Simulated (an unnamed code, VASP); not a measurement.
**InSe: VASP beside the unnamed code**

One calculation is typed for both programs; each brings its own data sets. How far apart do they land? The cell is taken from a series of runs on this material, whose earlier steps may have relaxed, scaled, displaced or heated it; both programs get it as it stands.

Main program and level: unnamed code; plane waves, with VASP 6.6.1 beside it; HSE06.

## (1) Starting point

The structure is trigonal, space group R3m (No. 160). Conventional cell: a = 4.000 Å, b = 4.000 Å, c = 24.950 Å, α = 90.00°, β = 90.00°, γ = 120.00°. Nearest to In lie 3 Se at 2.64 Å and 1 In at 2.80 Å. Nearest to Se lie 3 In at 2.64 Å. Se has 3 In at 2.64 Å nearest. Farther neighbours and most contacts between anions are not listed.

Structure file:

```cif
data_structure
_symmetry_space_group_name_H-M 'P 1'
_symmetry_Int_Tables_number 1
_cell_length_a 8.6314
_cell_length_b 8.6314
_cell_length_c 8.6314
_cell_angle_alpha 26.796
_cell_angle_beta 26.796
_cell_angle_gamma 26.796
_cell_volume 115.24
loop_
_atom_site_label
_atom_site_type_symbol
_atom_site_fract_x
_atom_site_fract_y
_atom_site_fract_z
_atom_site_occupancy
In1 In 0.00000 0.00000 0.00000 1
In2 In 0.11220 0.11220 0.11220 1
Se3 Se 0.61550 0.61550 0.61550 1
Se4 Se 0.83000 0.83000 0.83000 1
```

## (2) the unnamed code: G0W0 gap, HSE06

The unnamed code runs on its default PAW (the set named soft_2) files.

Quasiparticle shifts depend on high empty states and on the cores, so they are the hardest test of two PAW sets.

Input file input.yaml:

```yaml
crystal:
  lattice:
    - [2.0, 1.1547005384, 8.3166666667]
    - [-2.0, 1.1547005384, 8.3166666667]
    - [0.0, -2.3094010768, 8.3166666667]
  atoms:
    - { symbol: In, position: [0.0, 0.0, 0.0] }
    - { symbol: In, position: [0.1122, 0.1122, 0.1122] }
    - { symbol: Se, position: [0.6155, 0.6155, 0.6155] }
    - { symbol: Se, position: [0.83, 0.83, 0.83] }
kpoints:
  mp_grid: { grid: [4, 4, 4] }
hamiltonian:
  xc: hse06
scf:
  occupations: { method: fixed }
gw:
  n_empty_bands: 343
  ecut_chi: 120
  qp_bands: [v2, c2]
  qp_kpoints: band_edges
  screening: { model: contour_deformation }
```

On the command line:

```sh
$ dft run input.yaml --threads 3 --pin off --max-ram 92160MiB --backend cuda --events-out ev --progress --plain --runs-dir out --devices 1 --max-vram 13GiB
```

Numbers of over 12 decimals in the logs are rounded to 6 here.

The log of the run:

```text
GPUs: using 1 of 1 available (devices: 1).
Engine: dft, x86_64-unknown-linux-gnu
Pseudopotentials: kind: paw
Pseudopotential: In, paw, valence charge 13, recommended cutoff 420 eV (normal), In.paw
Pseudopotential: Se, paw, valence charge 16, recommended cutoff 420 eV (normal), Se.paw
Functional definition: HSE06
  parameter a = 0.25
  parameter omega = 0.11/bohr
  exchange = pbe_x - a*pbe_x_sr(omega) + a*exact_x_sr(omega)
  correlation = pbe_c
davidson cushion auto → on  (no smearing: the cushion is to keep the highest requested band from converging to the state above it; pin scf.eigensolver.cushion to override)
device memory: the entry about to start is reckoned to put 4.2 GiB on a device that reports 45.3 GiB free (of which the cap on the GPU budget leaves the run 13.0 GiB)
GPU FFT provider: cuFFT
GPU libraries: cuBLAS 13.8.2, cuFFT 12.4.0, cuSOLVER 12.3.4
Crystal: 4 atoms, lattice volume = 115.239 Å³
Basis set: ecut = 420 eV, 2283 PW (Γ)
Bands: 35, of which v1, the nominal top of the filled ones, is band 29 counted from 1 (28 counted from 0)
Symmetry: 6 space group operations
Space group: R3m (ITA 160), of the structure as read, at distance tolerance 4.9e-5 Å
k-points: 13 of 64 (time reversal used)
Non-local potential: In, projectors of the file, l = 0: 2, l = 1: 2, l = 2: 2, l = 3: 2
Non-local potential: Se, projectors of the file, l = 0: 2, l = 1: 2, l = 2: 3, l = 3: 1
PAW form: soft (Blöchl's): semilocal exchange-correlation on the pseudo side does not see the compensation charge
PAW frozen core: In, regenerated for the run's functional, and the local potential with it (the file was generated under x = pbe(κ = 0.804, μ = 0.219515), c = pbe(β = 0.066725))
PAW frozen core: Se, regenerated for the run's functional, and the local potential with it (the file was generated under x = pbe(κ = 0.804, μ = 0.219515), c = pbe(β = 0.066725))
PAW one-centre angular grid: In, 590 points (default); XC on 64 Gauss nodes
PAW one-centre angular grid: Se, 590 points (default); XC on 64 Gauss nodes
Initial density: superposition of atomic densities (neutral atoms: chi_scale 0, normalization atom), corrected by the library's trained network
Initial wavefunctions: pseudopotential atomic-orbital guess
GPU buffer pool allocated for 216000 grid points (all kernels)
GPU transforms: local potential and band sums: pruned to the plane-wave sphere, on 60×60×60
Functional: x = pbe(κ = 0.804, μ = 0.219515), c = pbe(β = 0.066725), warm-up for x = pbe(κ = 0.804, μ = 0.219515) + 0.25 (exact − pbe) at short range (hse, ω = 0.207870 Å⁻¹), c = pbe(β = 0.066725); HSE06 as pw.x's `hse` composes it (authors' and Libxc's form: `xc: wpbeh`)
SCF iter   1: F=—  HF=-22135.782498 eV  |F-HF|=—  |Δ(HF+E_count)|=         —  Δρ=1.42e-3  dr2=5.68e-3  ethr=1.77e-3  ⟨swp⟩=7.2  Hψ=1910  notcnv=0
preconditioner: auto → none  [insulator: Δε(μ)=0.386 eV  Ē_g=14.074 eV  n_scr=30 (ndim 8)  ℏωp=21.3 eV  f_vac=0.077]
SCF iter   2: F=—  HF=-22135.784463 eV  |F-HF|=—  |Δ(HF+E_count)|=   1.97e-3  Δρ=1.20e-3  dr2=1.10e-2  ethr=9.80e-6  ⟨swp⟩=5.8  Hψ=1587  notcnv=0  defer=4
iter 3 solved again at ethr=4.08e-7 eV; its pass at ethr=9.80e-6 eV (dr2=2.37e-4 eV) is discarded
SCF iter   3: F=—  HF=-22135.782523 eV  |F-HF|=—  |Δ(HF+E_count)|=   1.94e-3  Δρ=2.85e-4  dr2=2.54e-4  ethr=4.08e-7  ⟨swp⟩=3.8  Hψ=2328  notcnv=0
SCF iter   4: F=-22135.782613 eV  HF=-22135.782575 eV  |F-HF|=3.78e-5  |Δ(HF+E_count)|=   5.17e-5  Δρ=1.37e-4  dr2=1.22e-5  ethr=4.08e-7  ⟨swp⟩=3.4  Hψ=1124  notcnv=0
SCF 1 stopped early in 4 iterations: F = -22135.782613 eV  dr2 = 1.22e-5
  greatest PAW one-centre occupation: 1.000 electrons in one spin orbital (limit 2), on the Se atom at site 3 (counted from 0), in its partial waves of l = 2
device memory: the entry about to start is reckoned to put 4.7 GiB on a device that reports 43.5 GiB free (of which the cap on the GPU budget leaves the run 13.0 GiB)
GPU FFT provider: cuFFT
GPU libraries: cuBLAS 13.8.2, cuFFT 12.4.0, cuSOLVER 12.3.4
Initial density: handed on by an earlier stage of this run
Initial wavefunctions: those handed on with the density
GPU buffer pool allocated for 216000 grid points (all kernels)
GPU transforms: local potential and band sums: pruned to the plane-wave sphere, on 60×60×60
Functional: x = pbe(κ = 0.804, μ = 0.219515) + 0.25 (exact − pbe) at short range (hse, ω = 0.207870 Å⁻¹), c = pbe(β = 0.066725); HSE06 as pw.x's `hse` composes it (authors' and Libxc's form: `xc: wpbeh`)
[...]
Frozen-core exchange: fock
SCF iter   1: F=—  HF=-22146.846243 eV  |F-HF|=—  |Δ(HF+E_count)|=         —  Δρ=5.78e-5  dr2=6.79e-6  ethr=8.85e-7  ⟨swp⟩=3.1  Hψ=1018  notcnv=0
preconditioner: auto → none  [insulator: Δε(μ)=1.128 eV  Ē_g=16.013 eV  n_scr=30 (ndim 8)  ℏωp=21.3 eV  f_vac=0.077]
iter 2 solved again at ethr=6.10e-10 eV; its pass at ethr=9.66e-9 eV (dr2=3.54e-7 eV) is discarded
SCF iter   2: F=—  HF=-22146.846243 eV  |F-HF|=—  |Δ(HF+E_count)|=   7.76e-7  Δρ=2.56e-5  dr2=4.58e-7  ethr=6.10e-10  ⟨swp⟩=2.0  Hψ=2661  notcnv=0
SCF iter   3: F=—  HF=-22146.846244 eV  |F-HF|=—  |Δ(HF+E_count)|=   6.37e-7  Δρ=1.33e-5  dr2=1.38e-7  ethr=6.10e-10  ⟨swp⟩=4.7  Hψ=1437  notcnv=0  defer=3
[...]
NSCF: frozen V_eff on 1 k-points
device memory: the entry about to start is reckoned to put 1.4 GiB on a device that reports 36.4 GiB free (of which the cap on the GPU budget leaves the run 13.0 GiB)
NSCF: frozen V_eff on 1 k-points
hybrid SCF converged: 2 outer / 12 inner (+4 warm-up), last move |dexx| = 9.06e-7 eV, tail = 5.32e-8 eV
Stability not checked: this state was not tested for a lower state beside it, because the functional holds exact exchange (a hybrid, or Hartree-Fock), whose exchange loop this test does not read (fock_operator; see scf.lower_state_search)
Free energy (F): -22146.846244 eV
Frozen-core exchange: fock
Harris-Foulkes:  -22146.846244 eV  (|F-HF|=2.39e-9)
Internal energy: -22146.846244 eV  (E = F + TS)
E sigma→0 (E₀):  -22146.846244 eV
Fermi energy:    7.110869 eV
--- Per-component energies (eV) ---
  E_band       = -1045.936865
  E_kinetic    = 722.452411
  E_local      = -7842.985573  (includes V_loc(G=0)·N_el)
  E_nonlocal   = -457.821490
  E_hartree    = 3622.463247
  E_xc         = -508.923359
  E_vxc        = -315.575337  (∫ρ·V_xc dr)
  E_exx        = -201.254239  (= α·E_x^exact, valence–valence)
  E_paw        = -12071.219284  (= ΣΔE_a)
  E_vpaw       = 5.577208  (= ΣTr[D̂ρ^β])
  E_aug_tail   = -0.001155  (compensation charges beyond the density's cutoff)
  E_ewald      = -5408.437302
  E_core_change = -1.119502  (= ΣΔE_core)
  E_smearing   = -0.000000  (= −TS)
  E_closure    = -0.000000  (closes the sum)
  Σ components = -22146.846244   (vs F -22146.846244, Δ=-3.64e-12)
--- Band table (eV; the first three rows and the last of 13) ---
  k-point 0: bands = [... 25 lower, 5.5915, 5.5915, 5.7322, 5.7322, 9.6143, 9.9575]
  k-point 1: bands = [... 25 lower, 4.8948, 4.9458, 5.1510, 5.9652, 9.7572, 10.0498]
  k-point 2: bands = [... 25 lower, 4.4247, 4.4540, 4.6320, 5.2777, 8.8218, 9.8311]
  k-point 12: bands = [... 25 lower, 5.5162, 5.8157, 5.8157, 7.1109, 8.2397, 10.0496]
  guard bands above this table: 4 of the run's 35 bands. The solve was not asked for them (output.publish_guard_bands: true or output.eigenvalues: true publishes all)
--- G₀W₀: contour deformation, 7 samples at zero and on the imaginary axis and 1 off it, 64 q-points, 343 empty bands' worth ---
  eigenvalues of the whole cell's RPA ε∞ on this k-mesh (on a slab, of 1 + 4πα/V) = 7.1615, 7.1615, 8.3129; static W/v taken at q = 0 is 0.143380
  bands read: the sum over 372 bands ends inside a degenerate multiplet in 2 slots, whose members it reads at an even weight; the widest, k=0: bands 372 to 373 (counted from 1) at 1/2 each
  gw.qp_kpoints: band_edges: 8 of 13 stored k-points solved, in 1 pass; an edge of the gap read off the rows below is read off those points alone
    valence top: of the k-points left out ik 8 came nearest to being solved in a further pass, in band 29 (counted from 1, as in the quasiparticle table): it holds the edge there only if its correction is more favourable than any solved in that band by at least 0.799 eV; those differ by 0.102 eV
    conduction bottom: of the k-points left out ik 7 came nearest to being solved in a further pass, in band 30 (counted from 1, as in the quasiparticle table): it holds the edge there only if its correction is more favourable than any solved in that band by at least 0.687 eV; those differ by 0.136 eV
    ik  band        ε_KS         Σx   Σc(E_QP)       V_xc       Z   E_QP_lin       E_QP  E_QP is
     0    28      5.7322   -18.0559     1.6456   -16.1429  0.7781     5.4639     5.4648  root
     0    29      5.7322   -18.0559     1.6456   -16.1429  0.7781     5.4639     5.4648  root
     0    30      9.6143   -10.2270    -3.7211   -14.0412  0.7925     9.7075     9.7074  root
     0    31      9.9575    -8.1708    -3.8942   -12.1046  0.8051     9.9972     9.9971  root
     2    28      4.6320   -17.1926     1.8595   -15.0483  0.7686     4.3459     4.3472  root
     2    29      5.2777   -15.4947     1.3344   -13.8120  0.7806     4.9277     4.9293  root
     2    30      8.8218    -7.4743    -3.3512   -10.7995  0.8123     8.7958     8.7958  root
     2    31      9.8311    -9.3711    -3.7745   -13.2089  0.7979     9.8945     9.8944  root
     3    28      5.2574   -17.7768     1.7274   -15.7751  0.7751     4.9820     4.9831  root
     3    29      6.2124   -15.9375     1.1463   -14.4530  0.7868     5.8730     5.8742  root
     3    30      9.6024    -8.7756    -3.6476   -12.4638  0.8059     9.6431     9.6431  root
     3    31     10.0040    -8.2141    -3.7422   -11.9779  0.8010    10.0257    10.0257  root
     6    28      4.8339   -17.5843     1.8325   -15.4725  0.7714     4.5534     4.5547  root
     6    29      5.4551   -15.2093     1.2102   -13.6350  0.7856     5.0894     5.0911  root
     6    30      8.8930    -8.4071    -3.4490   -11.8617  0.8119     8.8987     8.8987  root
     6    31      9.7399    -8.6873    -3.6241   -12.3379  0.7982     9.7663     9.7663  root
     9    28      4.7548   -17.4578     1.8475   -15.3294  0.7702     4.4727     4.4739  root
     9    29      5.2714   -14.9637     1.2315   -13.3630  0.7833     4.9004     4.9022  root
     9    30      9.1563    -7.7641    -3.4141   -11.1626  0.8071     9.1406     9.1406  root
     9    31      9.4380    -9.1873    -3.6225   -12.8530  0.8045     9.4812     9.4812  root
    10    28      5.2914   -17.8243     1.7208   -15.8302  0.7755     5.0170     5.0181  root
    10    29      6.4478   -16.1050     1.0892   -14.6892  0.7876     6.1201     6.1212  root
    10    30      9.7846    -9.9462    -3.7160   -13.7454  0.8001     9.8679     9.8678  root
    10    31     10.1926    -7.3658    -3.7675   -11.1266  0.8011    10.1858    10.1858  root
    11    28      4.2269   -15.8823     1.8589   -13.7223  0.7589     3.9236     3.9258  root
    11    29      5.3684   -15.5381     1.3617   -13.8210  0.7795     5.0112     5.0130  root
    11    30      9.5390    -7.0748    -3.4209   -10.4524  0.8075     9.4957     9.4957  root
    11    31     10.4860   -10.1901    -3.8525   -14.1336  0.7914    10.5771    10.5769  root
    12    28      5.8157   -18.1942     1.6306   -16.3017  0.7789     5.5529     5.5538  root
    12    29      7.1109   -16.2170     0.8085   -15.1136  0.7933     6.8154     6.8159  root
    12    30      8.2397    -9.9679    -3.3465   -13.3607  0.8129     8.2860     8.2860  root
    12    31     10.0496    -7.9787    -3.9461   -11.9724  0.8057    10.0973    10.0972  root
```

Wall time 87 s (1 × NVIDIA H100 80GB HBM3 (shared by up to 6 runs) with 3 threads of AMD EPYC 7R13 (Zen 3), shared host); peak memory 2.1 GiB.

The column dr2 measures how far the density is from self-consistency, as an energy; F and HF (Harris–Foulkes) agree once it is small.

[end of part 1 of 2]

[Lines on the potential files, build, host, timing and source positions are cut from VASP's logs without a mark.]

[Logs are printed without paths, hosts, clocks, repeated set-up lines and the standing remarks that a program may print on its own settings, such as how far it seeks lower states.]

[Hosts, paths, dates, database ids (printed as entryN), source tags and the programs' standing remarks are cut or masked in the printed files.]

[VASP runs that did not converge can be left out without a line of their own.]
